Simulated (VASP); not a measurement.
# Gap, carriers and strain in BaS, part 6 of 9

Aim: the gap of BaS, the masses at its band edges and their response to strain. The start is a cell from a database of measured crystal structures.

VASP 6.6.1, plane waves and PAW; the level of theory is named at each step.

So far, least gap on mesh and path (eV): step 3 (bands on a dense mesh, PBE) 2.11; step 5 (bands with spin-orbit coupling, PBE, spin-orbit coupling) 2.06; step 8 (bands on the mesh of the strain series, PBE) 2.11.

**10. Bands of the strained cell, strain hydrostatic -0.5 %**

Level of this step: PBE; plane waves and PAW (Ba_sv, S) (VASP).

The gap is read at the strained, relaxed geometry.

INCAR

```
SYSTEM = BaS
PREC = Accurate
ENCUT = 400
EDIFF = 1E-06
NELM = 100
ISMEAR = 0
SIGMA = 0.02
LREAL = .FALSE.
ALGO = Normal
GGA = PE
NBANDS = 20
LORBIT = 11
LWAVE = .FALSE.
LCHARG = .FALSE.
KPAR = 4
ISIF = 2
```

POSCAR

```
BaS
1.0
    0.0000000000      3.1777812500      3.1777812500
    3.1777812500      0.0000000000      3.1777812500
    3.1777812500      3.1777812500      0.0000000000
Ba S
1 1
Direct
    0.0000000000      0.0000000000      0.0000000000
    0.5000000000      0.5000000000      0.5000000000
```

KPOINTS

```
Automatic mesh
0
Gamma
8 8 8
0 0 0
```

KPOINTS_OPT

```
Line mode
16
Line-mode
Reciprocal
  0.00000000   0.00000000   0.00000000 GAMMA
  0.50000000   0.00000000   0.50000000 X

  0.50000000   0.00000000   0.50000000 X
  0.50000000   0.25000000   0.75000000 W

  0.50000000   0.25000000   0.75000000 W
  0.37500000   0.37500000   0.75000000 K

  0.37500000   0.37500000   0.75000000 K
  0.00000000   0.00000000   0.00000000 GAMMA

  0.00000000   0.00000000   0.00000000 GAMMA
  0.50000000   0.50000000   0.50000000 L

  0.50000000   0.50000000   0.50000000 L
  0.62500000   0.25000000   0.62500000 U

  0.62500000   0.25000000   0.62500000 U
  0.50000000   0.25000000   0.75000000 W

  0.50000000   0.25000000   0.75000000 W
  0.50000000   0.50000000   0.50000000 L

  0.50000000   0.50000000   0.50000000 L
  0.37500000   0.37500000   0.75000000 K

  0.62500000   0.25000000   0.62500000 U
  0.50000000   0.00000000   0.50000000 X
```

The projector-augmented-wave data sets are Ba_sv and S (PBE family, release 64).

Command:

```sh
> mpirun -np 4 vasp_std
```

Log:

```text
[... set-up lines as in an earlier step ...]
 entering main loop
       N       E                     dE             d eps       ncg     rms          rms(c)
DAV:   1     0.677589334722E+02    0.67759E+02   -0.56236E+03  1160   0.562E+02
DAV:   2    -0.668763495183E+01   -0.74447E+02   -0.67936E+02  1512   0.131E+02
DAV:   3    -0.105755907299E+02   -0.38880E+01   -0.38562E+01  1508   0.284E+01
DAV:   4    -0.106479280272E+02   -0.72337E-01   -0.72309E-01  1468   0.389E+00
DAV:   5    -0.106496376589E+02   -0.17096E-02   -0.17096E-02  1444   0.510E-01    0.491E+00
DAV:   6    -0.101570874647E+02    0.49255E+00   -0.38845E-01  1308   0.369E+00    0.342E+00
DAV:   7    -0.101584634111E+02   -0.13759E-02   -0.16131E-01  1512   0.184E+00    0.207E+00
DAV:   8    -0.101734311181E+02   -0.14968E-01   -0.21666E-02  1328   0.883E-01    0.357E-01
DAV:   9    -0.101720425065E+02    0.13886E-02   -0.25971E-03  1332   0.303E-01    0.119E-01
DAV:  10    -0.101728858613E+02   -0.84335E-03   -0.11160E-03  1236   0.171E-01    0.211E-02
DAV:  11    -0.101728926012E+02   -0.67399E-05   -0.43712E-05  1448   0.347E-02    0.100E-02
DAV:  12    -0.101728948577E+02   -0.22566E-05   -0.42697E-06  1320   0.996E-03    0.623E-03
DAV:  13    -0.101728951200E+02   -0.26230E-06   -0.14480E-06  1260   0.573E-03
   1 F= -.10172895E+02 E0= -.10172895E+02  d E =-.160770E-20
 Start KPOINTS_OPT (optional k-point list driver)
k-point batch [1-29\160]
       N       E                     dE             ncg
DAV:   1    -0.132357796583E+04   -0.11020E+05     1160
DAV:   2    -0.332080219136E+04   -0.19972E+04     1472
DAV:   3    -0.342045862183E+04   -0.99656E+02     1548
DAV:   4    -0.342187808029E+04   -0.14195E+01     1436
DAV:   5    -0.342191080439E+04   -0.32724E-01     1468
DAV:   6    -0.342191175395E+04   -0.94957E-03     1428
DAV:   7    -0.342191178467E+04   -0.30715E-04     1420
DAV:   8    -0.342191178566E+04   -0.98838E-06     1048
[...]
k-point batch [146-160\160]
       N       E                     dE             ncg
DAV:   1     0.545181615963E+04   -0.73753E+04      600
DAV:   2     0.444346705183E+04   -0.10083E+04      764
DAV:   3     0.439348582294E+04   -0.49981E+02      788
DAV:   4     0.439272402597E+04   -0.76180E+00      744
DAV:   5     0.439270501690E+04   -0.19009E-01      744
DAV:   6     0.439270446366E+04   -0.55323E-03      780
DAV:   7     0.439270444572E+04   -0.17945E-04      752
DAV:   8     0.439270444512E+04   -0.59567E-06      520
```

It took 13 s on 4 MPI ranks of Intel Xeon 6975P-C (Granite Rapids), shared host; peak memory 0.69 GiB.

From OUTCAR (step 10):

```text
   NELECT =      16.0000    total number of electrons

 E-fermi :   1.6566

 k-point     1 :       0.0000    0.0000    0.0000
  band No.  band energies     occupation
    ...
      4      -9.5472      2.00000
      5      -8.8516      2.00000
      6       1.5329      2.00000
      7       1.5329      2.00000
      8       1.5329      2.00000
      9       5.2048      0.00000
     10       5.4023      0.00000
     11       5.4023      0.00000
     12       5.4023      0.00000
     13       6.3450      0.00000
    ...

  Total        0.8701041      0.8701041      0.8701041     -0.0000000     -0.0000000      0.0000000
  in kB       21.7209985     21.7209985     21.7209985     -0.0000000     -0.0000000      0.0000000
  external PRESSURE =      21.7209985 kB  Pullay stress =       0.0000000 kB

 POSITION                                       TOTAL-FORCE (eV/Angst)
 -----------------------------------------------------------------------------------
      0.00000      0.00000      0.00000         0.000000      0.000000      0.000000
      3.17778      3.17778      3.17778        -0.000000     -0.000000     -0.000000
 -----------------------------------------------------------------------------------
    total drift:                               -0.000000      0.000000      0.000000

  FREE ENERGIE OF THE ION-ELECTRON SYSTEM (eV)
  ---------------------------------------------------
  free  energy   TOTEN  =       -10.1728951200 eV

  energy  without entropy=      -10.1728951200  energy(sigma->0) =      -10.17289512

[... 9 parts as in an earlier step ...]

[... 8 further parts left out ...]
```

This step gave:

- bands: 20
- Fermi energy: 1.657 eV
- pressure: 2.172 GPa
- least gap on mesh and path: 2.081 eV
- least direct gap on mesh and path: 2.209 eV
- least direct gap at k: 0.5, 0, 0.5

Electronic bands along the path, in eV, zero at the valence-band top; v1 is the highest filled band, c1 the lowest empty one:

```
          point     v3     v2     v1    c1    c2    c3    c4
              Γ   0.00   0.00   0.00  3.67  3.87  3.87  3.87
0.53 of the way  -1.31  -0.17  -0.17  2.70  4.88  5.38  5.99
              X  -0.51  -0.13  -0.13  2.08  5.97  6.12  7.58
0.53 of the way  -0.73  -0.52  -0.32  2.83  6.09  6.19  7.00
              W  -1.14  -0.48  -0.48  4.30  4.30  6.37  6.95
0.53 of the way  -1.06  -0.53  -0.52  3.53  5.33  6.51  7.10
              K  -0.96  -0.62  -0.53  3.29  6.01  6.68  6.82
0.53 of the way  -1.36  -0.86  -0.30  4.02  4.62  4.96  5.72
              Γ   0.00   0.00   0.00  3.67  3.87  3.87  3.87
0.47 of the way  -1.07  -0.59  -0.59  4.06  4.66  4.66  5.31
              L  -1.97  -1.12  -1.12  5.59  5.74  6.36  6.36
0.47 of the way  -1.63  -0.98  -0.88  4.68  5.45  6.36  7.06
              U  -0.96  -0.62  -0.53  3.29  6.01  6.68  6.82
0.53 of the way  -1.07  -0.52  -0.52  3.60  5.20  6.48  7.07
              W  -1.14  -0.48  -0.48  4.30  4.30  6.37  6.95
0.53 of the way  -1.55  -0.91  -0.83  4.77  4.97  6.66  7.01
              L  -1.97  -1.12  -1.12  5.59  5.74  6.36  6.36
0.53 of the way  -1.55  -0.94  -0.82  4.49  5.46  6.38  7.03
              K  -0.96  -0.62  -0.53  3.29  6.01  6.68  6.82
      jump to U  -0.96  -0.62  -0.53  3.29  6.01  6.68  6.82
0.53 of the way  -0.51  -0.38  -0.27  2.38  6.31  6.39  6.99
              X  -0.51  -0.13  -0.13  2.08  5.97  6.12  7.58
```

Of the projections kept (Ba, S), the largest for each band there; the rest of the weight can lie on other orbitals:

```
point      v3      v2      v1       c1       c2       c3       c4
    Γ  S 0.96  S 0.96  S 0.96  Ba 0.50  Ba 1.00  Ba 1.00  Ba 1.00
    X  S 0.79  S 0.90  S 0.90  Ba 1.00  Ba 1.00  Ba 0.78  Ba 1.00
    W  S 0.84  S 0.80  S 0.80  Ba 0.80  Ba 0.80  Ba 0.87  Ba 1.00
    K  S 0.82  S 0.84  S 0.79  Ba 0.85  Ba 0.77  Ba 0.86  Ba 1.00
    Γ  S 0.96  S 0.96  S 0.96  Ba 0.50  Ba 1.00  Ba 1.00  Ba 1.00
    L  S 0.79  S 0.80  S 0.80  Ba 0.67  Ba 0.77  Ba 0.93  Ba 0.93
```

The electronic bands as a text plot (rows in eV, shown from -2.0 to 8.1 only):

```
    7.9 |       ++++     +  ++                 +     +      + +++
    7.5 |   +   +++++++++              +      ++ ++++        + ++
    7.0 |      +    +++++    ++             ++ ++++++++   ++  ++
    6.6 |          +   ++++           +   ++ ++++  +++++ +  +++
    6.2 |  + ++  ++++++   ++++++       ++++++    ++    +++++  +++
    5.8 | +    +++  +   ++ +   +     ++ +++   ++        +   ++
    5.4 |   ++++       +  +++ + +   +  + + +++  +     ++ +++
    4.9 |+++ ++      +     + +++++++ ++ +        +   ++   +
    4.5 |  ++         +     + ++    ++ +    +      ++      +
    4.1 |+++          +   +  +++++ ++++      +    +         +
    3.7 |++          + + +     ++++++         +  +
    3.3 |  +        +   +                      ++            +
    2.8 |   ++                                                +
    2.4 |     ++   +                                           +
    2.0 |       +++                                             +
    1.6 |
    1.2 |
    0.8 |
    0.3 |
   -0.1 |***********          *******                          **
   -0.5 | *     ************** **   ***      ********       *****
   -0.9 |  *   *    ** *********     * ***********   **********
   -1.3 |   ***       *  **  **       *      *    ***      **
   -1.8 |                  **          ******        ******
         Γ       X    W  K        Γ      L     U  W     L   K|U X
```

On this path the gap is indirect, 2.08 eV, with the valence top at Γ and the conduction bottom at X. The least direct gap is 2.21 eV.

**11. Strained cell, atoms relaxed, strain hydrostatic 0.5 %**

INCAR, as its differences from that of step 10:

```diff
@@ -10,3 +10,3 @@
 GGA = PE
-NBANDS = 20
+NBANDS = 14
 LORBIT = 11
@@ -15,2 +15,5 @@
 KPAR = 4
+IBRION = 2
+NSW = 30
 ISIF = 2
+EDIFFG = -0.003
```

POSCAR

```
BaS
1.0
    0.0000000000      3.2097187500      3.2097187500
    3.2097187500      0.0000000000      3.2097187500
    3.2097187500      3.2097187500      0.0000000000
Ba S
1 1
Direct
    0.0000000000      0.0000000000      0.0000000000
    0.5000000000      0.5000000000      0.5000000000
```

KPOINTS is that of step 10.

Command:

```sh
> mpirun -np 4 vasp_std
```

Log:

```text
[... set-up lines as in an earlier step ...]
 entering main loop
       N       E                     dE             d eps       ncg     rms          rms(c)
DAV:   1     0.741468627170E+02    0.74147E+02   -0.58774E+03   812   0.800E+02
DAV:   2    -0.648348339028E+01   -0.80630E+02   -0.72131E+02  1082   0.157E+02
DAV:   3    -0.106059409059E+02   -0.41225E+01   -0.40949E+01  1110   0.392E+01
DAV:   4    -0.106760262569E+02   -0.70085E-01   -0.70063E-01  1026   0.536E+00
[...]
DAV:  11    -0.101906917747E+02   -0.11060E-03   -0.14039E-04   992   0.702E-02    0.172E-02
DAV:  12    -0.101906960180E+02   -0.42434E-05   -0.80439E-06   956   0.185E-02    0.475E-03
DAV:  13    -0.101906957984E+02    0.21960E-06   -0.59636E-07   778   0.491E-03
   1 F= -.10190696E+02 E0= -.10190696E+02  d E =-.101907E+02
[...]
reached required accuracy - stopping structural energy minimisation
```

Run time: 3.4 s. Hardware: 4 MPI ranks; peak memory 0.64 GiB.

From OUTCAR (step 11):

```text
  Total        0.3043551      0.3043551      0.3043551      0.0000000      0.0000000      0.0000000
  in kB        7.3732723      7.3732723      7.3732723      0.0000000      0.0000000      0.0000000
  external PRESSURE =       7.3732723 kB  Pullay stress =       0.0000000 kB

 POSITION                                       TOTAL-FORCE (eV/Angst)
 -----------------------------------------------------------------------------------
      0.00000      0.00000      0.00000         0.000000     -0.000000      0.000000
      3.20972      3.20972      3.20972        -0.000000      0.000000     -0.000000
 -----------------------------------------------------------------------------------
    total drift:                               -0.000000      0.000000      0.000000

  FREE ENERGIE OF THE ION-ELECTRON SYSTEM (eV)
  ---------------------------------------------------
  free  energy   TOTEN  =       -10.1906957984 eV

  energy  without entropy=      -10.1906957984  energy(sigma->0) =      -10.19069580

[... 2 parts as in an earlier step ...]

[... 2 further parts left out ...]
[key lines of the parts left out:]
E-fermi :   1.5146
```

The forces vanish from the start, and no atom moves.

**12. Bands of the strained cell, strain hydrostatic 0.5 %**

INCAR, as its differences from that of step 11:

```diff
@@ -10,3 +10,3 @@
 GGA = PE
-NBANDS = 14
+NBANDS = 20
 LORBIT = 11
@@ -15,5 +15,2 @@
 KPAR = 4
-IBRION = 2
-NSW = 30
 ISIF = 2
-EDIFFG = -0.003
```

POSCAR is that of step 11.

KPOINTS is that of step 11.

KPOINTS_OPT is that of step 10.

Command:

```sh
> mpirun -np 4 vasp_std
```

Log:

```text
[... set-up lines as in an earlier step ...]
 entering main loop
       N       E                     dE             d eps       ncg     rms          rms(c)
DAV:   1     0.668077990839E+02    0.66808E+02   -0.55473E+03  1160   0.561E+02
DAV:   2    -0.694748127732E+01   -0.73755E+02   -0.67961E+02  1532   0.131E+02
DAV:   3    -0.106144183319E+02   -0.36669E+01   -0.36356E+01  1480   0.278E+01
DAV:   4    -0.106762289742E+02   -0.61811E-01   -0.61780E-01  1496   0.359E+00
[...]
DAV:  11    -0.101906925924E+02   -0.29003E-04   -0.52069E-05  1448   0.333E-02    0.101E-02
DAV:  12    -0.101906954261E+02   -0.28337E-05   -0.39215E-06  1288   0.969E-03    0.537E-03
DAV:  13    -0.101906957168E+02   -0.29072E-06   -0.11321E-06  1292   0.500E-03
   1 F= -.10190696E+02 E0= -.10190696E+02  d E =-.154948E-35
 Start KPOINTS_OPT (optional k-point list driver)
k-point batch [1-29\160]
       N       E                     dE             ncg
DAV:   1    -0.133888457913E+04   -0.10813E+05     1160
DAV:   2    -0.340221729753E+04   -0.20633E+04     1524
DAV:   3    -0.350981822883E+04   -0.10760E+03     1484
DAV:   4    -0.351150534237E+04   -0.16871E+01     1432
DAV:   5    -0.351154503456E+04   -0.39692E-01     1500
DAV:   6    -0.351154622706E+04   -0.11925E-02     1460
DAV:   7    -0.351154626707E+04   -0.40001E-04     1460
DAV:   8    -0.351154626829E+04   -0.12281E-05      988
DAV:   9    -0.351154626842E+04   -0.12514E-06      832
[...]
k-point batch [146-160\160]
       N       E                     dE             ncg
DAV:   1     0.542394363127E+04   -0.73561E+04      600
DAV:   2     0.440535752179E+04   -0.10186E+04      792
DAV:   3     0.435292478059E+04   -0.52433E+02      736
DAV:   4     0.435209992342E+04   -0.82486E+00      772
DAV:   5     0.435207783478E+04   -0.22089E-01      748
DAV:   6     0.435207717597E+04   -0.65881E-03      780
DAV:   7     0.435207715423E+04   -0.21731E-04      752
DAV:   8     0.435207715352E+04   -0.71125E-06      520
```

The job ended after 13 s (4 MPI ranks; peak memory 0.73 GiB; 49 s of CPU time).

OUTCAR, selected parts (step 12):

```text
  Total        0.3051974      0.3051974      0.3051974      0.0000000      0.0000000      0.0000000
  in kB        7.3936763      7.3936763      7.3936763      0.0000000      0.0000000      0.0000000
  external PRESSURE =       7.3936763 kB  Pullay stress =       0.0000000 kB

 POSITION                                       TOTAL-FORCE (eV/Angst)
 -----------------------------------------------------------------------------------
      0.00000      0.00000      0.00000         0.000000      0.000000      0.000000
      3.20972      3.20972      3.20972        -0.000000     -0.000000     -0.000000
 -----------------------------------------------------------------------------------
    total drift:                               -0.000000      0.000000      0.000000

  FREE ENERGIE OF THE ION-ELECTRON SYSTEM (eV)
  ---------------------------------------------------
  free  energy   TOTEN  =       -10.1906957168 eV

  energy  without entropy=      -10.1906957168  energy(sigma->0) =      -10.19069572

[... 2 parts as in an earlier step ...]

[... 1 further part left out ...]
[key lines of the parts left out:]
E-fermi :   1.5477
```

The run ends at a pressure of 0.74 GPa.

**13. Strained cell, atoms relaxed, strain along x -0.5 %**

INCAR, as its differences from that of step 12:

```diff
@@ -10,3 +10,3 @@
 GGA = PE
-NBANDS = 20
+NBANDS = 14
 LORBIT = 11
@@ -15,2 +15,5 @@
 KPAR = 4
+IBRION = 2
+NSW = 30
 ISIF = 2
+EDIFFG = -0.003
```

POSCAR

```
BaS
1.0
    0.0000000000      3.1937500000      3.1937500000
    3.1777812500      0.0000000000      3.1937500000
    3.1777812500      3.1937500000      0.0000000000
Ba S
1 1
Direct
    0.0000000000      0.0000000000      0.0000000000
    0.5000000000      0.5000000000      0.5000000000
```

KPOINTS is that of step 12.

Command:

```sh
> mpirun -np 4 vasp_std
```

Log:

```text
[... set-up lines as in an earlier step ...]
 entering main loop
       N       E                     dE             d eps       ncg     rms          rms(c)
DAV:   1     0.720726825412E+02    0.72073E+02   -0.59213E+03  1652   0.806E+02
DAV:   2    -0.662972468135E+01   -0.78702E+02   -0.71378E+02  2264   0.160E+02
DAV:   3    -0.105884652845E+02   -0.39587E+01   -0.39296E+01  2232   0.385E+01
DAV:   4    -0.106584571694E+02   -0.69992E-01   -0.69968E-01  2176   0.542E+00
[...]
DAV:  11    -0.101804210346E+02   -0.98937E-04   -0.12888E-04  2060   0.679E-02    0.161E-02
DAV:  12    -0.101804248002E+02   -0.37656E-05   -0.73923E-06  1958   0.179E-02    0.549E-03
DAV:  13    -0.101804246452E+02    0.15491E-06   -0.36882E-07  1558   0.391E-03
   1 F= -.10180425E+02 E0= -.10180425E+02  d E =-.101804E+02
[...]
reached required accuracy - stopping structural energy minimisation
```

Wall time 5.2 s (4 MPI ranks); peak memory 0.71 GiB; 18 s of CPU time.

OUTCAR, selected parts (step 13):

```text
  Total        0.7997868      0.6152852      0.6152852      0.0000000      0.0000000      0.0000000
  in kB       19.7664645     15.2065678     15.2065678      0.0000000      0.0000000      0.0000000
  external PRESSURE =      16.7265334 kB  Pullay stress =       0.0000000 kB

 POSITION                                       TOTAL-FORCE (eV/Angst)
 -----------------------------------------------------------------------------------
      0.00000      0.00000      0.00000         0.000000      0.000000      0.000000
      3.17778      3.19375      3.19375         0.000000      0.000000      0.000000
 -----------------------------------------------------------------------------------
    total drift:                               -0.000000      0.000000      0.000000

  FREE ENERGIE OF THE ION-ELECTRON SYSTEM (eV)
  ---------------------------------------------------
  free  energy   TOTEN  =       -10.1804246452 eV

  energy  without entropy=      -10.1804246452  energy(sigma->0) =      -10.18042465

[... 1 part as in an earlier step ...]

[... 3 further parts left out ...]
[key lines of the parts left out:]
E-fermi :   1.6708
```

The run keeps the 16 symmetry operations of its start, so it cannot find a distortion of lower symmetry.

The forces vanish from the start, and no atom moves.

(Continued in part 7 of 9.)

[Lines on the potential files, build, host, timing and source positions are cut from VASP's logs without a mark.]

[Logs are printed without paths, hosts, clocks, repeated set-up lines and the standing remarks that a program may print on its own settings, such as how far it seeks lower states.]

[Hosts, paths, dates, database ids (printed as entryN), source tags and the programs' standing remarks are cut or masked in the printed files.]

[In band tables of VASP the shares of atoms and orbitals are scaled to a sum of 1 inside the atoms' spheres.]
